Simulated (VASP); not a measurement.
# A VASP study of TmSb (LDA + U): structure first, properties next, part 7 of 9

What structure does TmSb take at this level, and what are its properties? The start is a cell from a database of measured crystal structures.

VASP 6.6.1, plane waves and PAW; the level of theory is named at each step.

Still holding for the runs below: The cell holds one magnetic atom, so no antiferromagnetic order fits into it. The k-mesh is coarse for a metal. DFT+U on an f shell has many metastable occupations, and no search among them was made.

So far, moment of the cell, from the last line of the log (μB): step 2 (full relaxation (LDA + U)) 1.64; step 4 (density, ELF and potential (LDA + U)) 1.64; step 5 (band structure (LDA + U)) 1.64; step 6 (density of states (LDA + U)) 1.69; step 8 (electric field gradients (LDA + U)) 1.64.

The database entry behind the starting cell differs from later determinations by our own check (an axis about 0.4 % long against later determinations), so it need not match the best structure at ambient conditions.

## 9. Volume scan with LDA + U, volume scale 0.94

Level of this step: LDA, DFT+U (Tm f 7 eV), spin-polarised from a ferromagnetic start; plane waves and PAW (Tm, Sb) (VASP).

An equation of state needs energies on both sides of the minimum, all on one mesh and cutoff.

Contents of INCAR:

```
SYSTEM = TmSb
PREC = Accurate
ENCUT = 450
EDIFF = 1E-06
NELM = 150
ISMEAR = 0
SIGMA = 0.05
LREAL = .FALSE.
ALGO = Normal
GGA = CA
NBANDS = 21
ISPIN = 2
MAGMOM = 1.537 0.025
LDAU = .TRUE.
LDAUTYPE = 2
LDAUL = 3 -1
LDAUU = 7 0
LDAUJ = 0 0
LDAUPRINT = 1
LASPH = .TRUE.
LMAXMIX = 6
AMIX = 0.2
BMIX = 1E-04
AMIX_MAG = 0.8
BMIX_MAG = 1E-04
LORBIT = 11
LWAVE = .FALSE.
LCHARG = .FALSE.
KPAR = 2
ISIF = 2
```

Contents of POSCAR:

```
TmSb
1.0
    0.0000000000      2.9744155120      2.9744155120
    2.9744155120      0.0000000000      2.9744155120
    2.9744155120      2.9744155120      0.0000000000
Tm Sb
1 1
Direct
    0.5000000000      0.5000000000      0.5000000000
    0.0000000000      0.0000000000      0.0000000000
```

Contents of KPOINTS:

```
Automatic mesh
0
Gamma
6 6 6
0 0 0
```

PAW data sets: Tm and Sb (PBE family, release 64).

Launch:

```console
mpirun -np 2 vasp_std
```

What it wrote:

```text
[... set-up lines as in an earlier step ...]
 entering main loop
       N       E                     dE             d eps       ncg     rms          rms(c)
DAV:   1     0.161488432643E+03    0.16149E+03   -0.86497E+03  1843   0.658E+03
DAV:   2     0.213693411321E+02   -0.14012E+03   -0.13449E+03  1788   0.732E+02
DAV:   3    -0.278708464727E+01   -0.24156E+02   -0.23804E+02  1898   0.135E+02
DAV:   4    -0.716239203571E+01   -0.43753E+01   -0.43427E+01  2541   0.467E+01
DAV:   5    -0.759177836690E+01   -0.42939E+00   -0.42900E+00  2070   0.153E+01    0.268E+01
DAV:   6    -0.110025030409E+02   -0.34107E+01   -0.64240E+01  1715   0.194E+02    0.534E+01
DAV:   7    -0.802687718280E+01    0.29756E+01   -0.88087E+00  2000   0.797E+01    0.289E+01
DAV:   8    -0.751076110792E+01    0.51612E+00   -0.25326E+00  2148   0.582E+01    0.231E+01
DAV:   9    -0.662176847280E+01    0.88899E+00   -0.90330E+00  1983   0.209E+02    0.229E+01
DAV:  10    -0.607393569736E+01    0.54783E+00   -0.21935E+00  2275   0.387E+01    0.261E+01
DAV:  11    -0.720653738166E+01   -0.11326E+01   -0.18591E+00  2241   0.261E+01    0.279E+01
DAV:  12    -0.845060064492E+01   -0.12441E+01   -0.17319E+00  1970   0.316E+01    0.163E+01
DAV:  13    -0.812747401621E+01    0.32313E+00   -0.84068E-01  2117   0.280E+01    0.935E+00
DAV:  14    -0.811101518385E+01    0.16459E-01   -0.26629E-01  2429   0.665E+00    0.787E+00
DAV:  15    -0.817219428772E+01   -0.61179E-01   -0.73755E-02  2231   0.709E+00    0.522E+00
DAV:  16    -0.816232864460E+01    0.98656E-02   -0.11101E-02  2374   0.294E+00    0.503E+00
DAV:  17    -0.818175071282E+01   -0.19422E-01   -0.60365E-02  2272   0.399E+00    0.342E+00
DAV:  18    -0.818870363417E+01   -0.69529E-02   -0.23629E-02  2320   0.234E+00    0.263E+00
DAV:  19    -0.818925954949E+01   -0.55592E-03   -0.12628E-03  2317   0.874E-01    0.234E+00
DAV:  20    -0.818530613529E+01    0.39534E-02   -0.97122E-03  1937   0.382E+00    0.131E+00
DAV:  21    -0.818584788315E+01   -0.54175E-03   -0.25617E-03  2113   0.460E-01    0.104E+00
DAV:  22    -0.818545477733E+01    0.39311E-03   -0.29078E-04  2336   0.482E-01    0.905E-01
DAV:  23    -0.818731183765E+01   -0.18571E-02   -0.13244E-03  1756   0.162E+00    0.936E-01
DAV:  24    -0.818753724737E+01   -0.22541E-03   -0.31712E-04  2502   0.329E-01    0.935E-01
DAV:  25    -0.818778164838E+01   -0.24440E-03   -0.92891E-05  2171   0.342E-01    0.671E-01
DAV:  26    -0.818766610008E+01    0.11555E-03   -0.10237E-04  1898   0.416E-01    0.570E-01
DAV:  27    -0.818768682302E+01   -0.20723E-04   -0.27431E-05  1851   0.155E-01    0.541E-01
DAV:  28    -0.818760454051E+01    0.82283E-04   -0.65511E-05  1967   0.287E-01    0.348E-01
DAV:  29    -0.818777364997E+01   -0.16911E-03   -0.10997E-04  1661   0.487E-01    0.148E-01
DAV:  30    -0.818779033135E+01   -0.16681E-04   -0.36943E-05  2175   0.219E-01    0.103E-01
DAV:  31    -0.818779130517E+01   -0.97382E-06   -0.11579E-05  1811   0.306E-02    0.994E-02
DAV:  32    -0.818779196751E+01   -0.66234E-06   -0.31370E-06  1019   0.403E-02
   1 F= -.81877920E+01 E0= -.81749950E+01  d E =-.255939E-01  mag=     1.6342
```

The job ended after 58 s (2 MPI ranks of Intel Xeon Platinum 8488C (Sapphire Rapids), shared host; peak memory 0.35 GiB).

Parts of OUTCAR (step 9):

```text
   ENCUT  =  450.0 eV  33.07 Ry    5.75 a.u.   7.28  7.28  7.28*2*pi/ulx,y,z

   NELECT =      28.0000    total number of electrons

atom =   1  type =  1  l = 3

 onsite density matrix

spin component  1

  0.9963  0.0000  0.0005 -0.0000  0.0000  0.0000  0.0000
  0.0000  0.9949 -0.0000  0.0000 -0.0000  0.0000 -0.0000
  0.0005 -0.0000  0.9961  0.0000  0.0000  0.0000 -0.0000
 -0.0000  0.0000  0.0000  0.9968 -0.0000  0.0000 -0.0000
  0.0000 -0.0000  0.0000 -0.0000  0.9961 -0.0000 -0.0005
  0.0000  0.0000  0.0000  0.0000 -0.0000  0.9956  0.0000
  0.0000 -0.0000 -0.0000 -0.0000 -0.0005  0.0000  0.9963

spin component  2

  0.6774  0.0000 -0.2449 -0.0000  0.0000 -0.0000  0.0000
  0.0000  0.9932 -0.0000 -0.0000 -0.0000  0.0000 -0.0000
 -0.2449 -0.0000  0.8039  0.0000 -0.0000 -0.0000 -0.0000
 -0.0000 -0.0000  0.0000  0.4877  0.0000 -0.0000 -0.0000
  0.0000 -0.0000 -0.0000  0.0000  0.8039 -0.0000  0.2449
 -0.0000  0.0000 -0.0000 -0.0000 -0.0000  0.9936  0.0000
  0.0000 -0.0000 -0.0000 -0.0000  0.2449  0.0000  0.6774

 occupancies and eigenvectors

  o =  0.4877  v =  0.0000  0.0000  0.0000  0.0000  0.0000  0.0000  0.0000 -0.7906  0.0000 -0.6124 -0.0000  0.0000 -0.0000  0.0000      0.0000  0.0000  0.0000  0.0000  0.0000  0.0000  0.0000  0.0000  0.0000  0.0000  0.0000  0.0000  0.0000  0.0000
  o =  0.4877  v =  0.0000  0.0000  0.0000  0.0000  0.0000  0.0000  0.0000  0.0000 -0.0000 -0.0000 -0.0131  0.6123  0.0000 -0.7905      0.0000  0.0000  0.0000  0.0000  0.0000  0.0000  0.0000  0.0000  0.0000  0.0000  0.0000  0.0000  0.0000  0.0000
  o =  0.4877  v =  0.0000  0.0000  0.0000  0.0000  0.0000  0.0000  0.0000  0.0000  0.0000 -0.0000  0.9999  0.0080  0.0000 -0.0103      0.0000  0.0000  0.0000  0.0000  0.0000  0.0000  0.0000  0.0000  0.0000  0.0000  0.0000  0.0000  0.0000  0.0000
  o =  0.9932  v =  0.0000  0.0000  0.0000  0.0000  0.0000  0.0000  0.0000  0.0000 -1.0000 -0.0000 -0.0000  0.0000 -0.0000  0.0000      0.0000  0.0000  0.0000  0.0000  0.0000  0.0000  0.0000  0.0000  0.0000  0.0000  0.0000  0.0000  0.0000  0.0000
  o =  0.9936  v =  0.0000  0.0000  0.0000  0.0000  0.0000  0.0000  0.0000  0.0000  0.0000  0.0000  0.0000 -0.0002 -1.0000 -0.0001      0.0000  0.0000  0.0000  0.0000  0.0000  0.0000  0.0000  0.0000  0.0000  0.0000  0.0000  0.0000  0.0000  0.0000
  o =  0.9936  v =  0.0000  0.0000  0.0000  0.0000  0.0000  0.0000  0.0000 -0.6124  0.0000  0.7906  0.0000 -0.0000  0.0000 -0.0000      0.0000  0.0000  0.0000  0.0000  0.0000  0.0000  0.0000  0.0000  0.0000  0.0000  0.0000  0.0000  0.0000  0.0000
  o =  0.9936  v =  0.0000  0.0000  0.0000  0.0000  0.0000  0.0000  0.0000  0.0000 -0.0000 -0.0000 -0.0000 -0.7906  0.0002 -0.6124      0.0000  0.0000  0.0000  0.0000  0.0000  0.0000  0.0000  0.0000  0.0000  0.0000  0.0000  0.0000  0.0000  0.0000
  o =  0.9949  v =  0.0000 -1.0000 -0.0000 -0.0000 -0.0000  0.0000  0.0000  0.0000  0.0000  0.0000  0.0000  0.0000  0.0000  0.0000      0.0000  0.0000  0.0000  0.0000  0.0000  0.0000  0.0000  0.0000  0.0000  0.0000  0.0000  0.0000  0.0000  0.0000
  o =  0.9956  v =  0.0000 -0.0000 -0.0000 -0.0000  0.0149 -0.9998  0.0116  0.0000  0.0000  0.0000  0.0000  0.0000  0.0000  0.0000      0.0000  0.0000  0.0000  0.0000  0.0000  0.0000  0.0000  0.0000  0.0000  0.0000  0.0000  0.0000  0.0000  0.0000
  o =  0.9956  v =  0.0001 -0.0000 -0.0001 -0.0000  0.7904  0.0189  0.6123  0.0000  0.0000  0.0000  0.0000  0.0000  0.0000  0.0000      0.0000  0.0000  0.0000  0.0000  0.0000  0.0000  0.0000  0.0000  0.0000  0.0000  0.0000  0.0000  0.0000  0.0000
  o =  0.9956  v = -0.6124 -0.0000  0.7906 -0.0000  0.0001 -0.0000  0.0001  0.0000  0.0000  0.0000  0.0000  0.0000  0.0000  0.0000      0.0000  0.0000  0.0000  0.0000  0.0000  0.0000  0.0000  0.0000  0.0000  0.0000  0.0000  0.0000  0.0000  0.0000
  o =  0.9968  v = -0.0000 -0.0000  0.0000  0.9991  0.0257 -0.0000 -0.0332  0.0000  0.0000  0.0000  0.0000  0.0000  0.0000  0.0000      0.0000  0.0000  0.0000  0.0000  0.0000  0.0000  0.0000  0.0000  0.0000  0.0000  0.0000  0.0000  0.0000  0.0000
  o =  0.9968  v =  0.0000  0.0000  0.0000  0.0420 -0.6118 -0.0000  0.7899  0.0000  0.0000  0.0000  0.0000  0.0000  0.0000  0.0000      0.0000  0.0000  0.0000  0.0000  0.0000  0.0000  0.0000  0.0000  0.0000  0.0000  0.0000  0.0000  0.0000  0.0000
  o =  0.9968  v =  0.7906 -0.0000  0.6124 -0.0000  0.0000  0.0000 -0.0000  0.0000  0.0000  0.0000  0.0000  0.0000  0.0000  0.0000      0.0000  0.0000  0.0000  0.0000  0.0000  0.0000  0.0000  0.0000  0.0000  0.0000  0.0000  0.0000  0.0000  0.0000

 E-fermi :   4.5442

 spin component 1
 k-point     1 :       0.0000    0.0000    0.0000
  band No.  band energies     occupation
    ...
      8      -0.5093      1.00000
      9       0.1211      1.00000
     10       0.1211      1.00000
     11       0.1211      1.00000
     12       0.2622      1.00000
     13       6.1315      0.00000
     14       6.1315      0.00000
     15       6.1315      0.00000
     16       6.7431      0.00000
     17       6.7431      0.00000
    ...

 k-point     2 :       0.1667    0.0000    0.0000
  band No.  band energies     occupation
    ...
      9       0.1129      1.00000
     10       0.1129      1.00000
     11       0.1215      1.00000
     12       0.2681      1.00000
     13       3.9394      1.00000
     14       4.8501      0.00000
     15       4.8501      0.00000
     16       7.2446      0.00000
     17       7.2446      0.00000
     18       7.2924      0.00000
    ...

  Total        1.3452942      1.3452942      1.3452942      0.0000000     -0.0000000      0.0000000
  in kB       40.9536806     40.9536806     40.9536806      0.0000000     -0.0000000      0.0000000
  external PRESSURE =      40.9536806 kB  Pullay stress =       0.0000000 kB

 POSITION                                       TOTAL-FORCE (eV/Angst)
 -----------------------------------------------------------------------------------
      2.97442      2.97442      2.97442         0.000000     -0.000000      0.000000
      0.00000      0.00000      0.00000        -0.000000      0.000000     -0.000000
 -----------------------------------------------------------------------------------
    total drift:                                0.000000     -0.000000      0.000000

  FREE ENERGIE OF THE ION-ELECTRON SYSTEM (eV)
  ---------------------------------------------------
  free  energy   TOTEN  =        -8.1877919675 eV

  energy  without entropy=       -8.1621980827  energy(sigma->0) =       -8.17499503

 magnetization (x)
# of ion       s       p       d       f       tot
--------------------------------------------------
    1        0.003  -0.011   0.026   1.534   1.552
    2        0.000   0.017   0.001   0.000   0.018
--------------------------------------------------
tot          0.003   0.006   0.027   1.534   1.570

[... 4 parts as in an earlier step ...]

[... 17 further parts left out ...]
```

The scan keeps the cell's shape and the fractional positions fixed.

This step gave:

| Property | Result |
| --- | --- |
| SCF cycles | 32 |
| free energy (TOTEN) | -8.188 eV |
| energy at zero smearing | -8.175 eV |
| Fermi energy | 4.544 eV |
| pressure | 4.095 GPa |
| moment of the cell, from the last line of the log | 1.634 μB |

The pressure here is 4.10 GPa.

(Continued in part 8 of 9.)

[Lines on the potential files, build, host, timing and source positions are cut from VASP's logs without a mark.]

[Logs are printed without paths, hosts, clocks, repeated set-up lines and the standing remarks that a program may print on its own settings, such as how far it seeks lower states.]

[Hosts, paths, dates, database ids (printed as entryN), source tags and the programs' standing remarks are cut or masked in the printed files.]

[A measured line is paired with the nearest computed mode of its activity, which favours agreement.]

[In band tables of VASP the shares of atoms and orbitals are scaled to a sum of 1 inside the atoms' spheres.]
